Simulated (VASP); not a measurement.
# TiSe2: energy above the lowest point, EXX against volume, fitted and tested on a withheld row

System: TiSe2, 2 Se and 1 Ti in the cell, space group P-3m1. From the study “RPA total energies of TiSe2”.

Method: exact exchange and RPA correlation on PBE orbitals, beside HSE06; plane waves and PAW (VASP 6.6.1). PBE puts the volume 2.3 % above EXX+RPA, at roughly 1/584 of its cost. HSE06 puts the volume 0.86 % above EXX+RPA, at roughly 1/17 of its cost. Exact exchange and correlation are taken on one coarse mesh and aren't self-consistent; the correlation energy is extrapolated in the response cutoff by the program, which at the first volume adds -1298 meV an atom to the value at the highest cutoff and varies with the volume; a small fit error says nothing about that part. NBANDS follows the largest plane-wave count of any k point, which rises in steps with the volume. The cheaper functionals share the mesh, and the fits are third-order Birch-Murnaghan curves.

Results; the value marked ? is withheld:

| volume (Å³/atom) | energy above the lowest point, EXX (meV/atom) |
| --- | --- |
| 20.37 | 63.44 |
| 21.021 | 27.48 |
| 21.671 | ? |
| 22.321 | 0.00 |
| 23.188 | 5.68 |

Q: Choose a law, fit it, and give the withheld energy above the lowest point, EXX (volume = 21.671 Å³/atom).

**Law.** Energy against volume follows the Birch–Murnaghan form, which is a polynomial in the Eulerian strain: second order (which fixes B′ at 4), a parabola in t = (V/21.671)^(−2/3) − 1. In symbols, E = c0 + c1 t + c2 t², with energy above the lowest point, EXX in meV/atom.

**Fit.** Least squares on 4 rows gives c0 = 7.4247, c1 = 694.256 and c2 = 14942.6.

| volume (Å³/atom) | t | computed | fit | computed − fit |
| --- | --- | --- | --- | --- |
| 20.37 | 0.042138 | 63.44 | 63.212 | 0.228 |
| 21.021 | 0.02051 | 27.48 | 27.949 | -0.469 |
| 22.321 | -0.019509 | 0.00 | -0.432 | 0.432 |
| 23.188 | -0.044104 | 5.68 | 5.871 | -0.191 |

The slope vanishes at t = -0.02323, so the minimum lies at V = 21.671 × (1 + t)^(−3/2) = 22.45 Å³/atom. There B = V d²E/dV² = (4/9)(1 + t)² (d²E/dt²) / V = 90.4 GPa.

Shape and fractional positions are held, so this modulus can lie above that of a cell free to relax.

**Prediction.** At volume = 21.671 Å³/atom, t = 0, so the law predicts 7.425 meV/atom. The computed value is 7.14 meV/atom, 0.285 below the prediction. The row lies between fitted rows, so this is an interpolation.

Wall times in the study that this comes from, which may hold more runs than are used here (VASP, PBE, TiSe2, 3 atoms, k-mesh 5×5×3, cutoff 430 eV), all on 4 MPI ranks of Intel Xeon 6975P-C (Granite Rapids), shared host:

| run | bands | screening cutoff | runs | wall time |
| --- | --- | --- | --- | --- |
| SCF | – | – | 9 | 2.4 to 3.8 s each |
| empty bands | – | – | 5 | 12 to 17 s each |
| ALGO = ACFDT | 1200 | 200 eV | 1 | 26 min |
| ALGO = ACFDT | 1236 | 200 eV | 1 | 29 min |
| ALGO = ACFDT | 1284 | 200 eV | 1 | 33 min |
| ALGO = ACFDT | 1312 | 200 eV | 1 | 38 min |
| ALGO = ACFDT | 1368 | 200 eV | 1 | 38 min |

Each time is that of one step. Some steps read the files of earlier runs, which need not all be listed here.

[Hosts, paths, dates, database ids (printed as entryN), source tags and the programs' standing remarks are cut or masked in the printed files.]

[Pressures printed for these runs are not shown converged in the cutoff: they can be off by several GPa and have the wrong sign.]
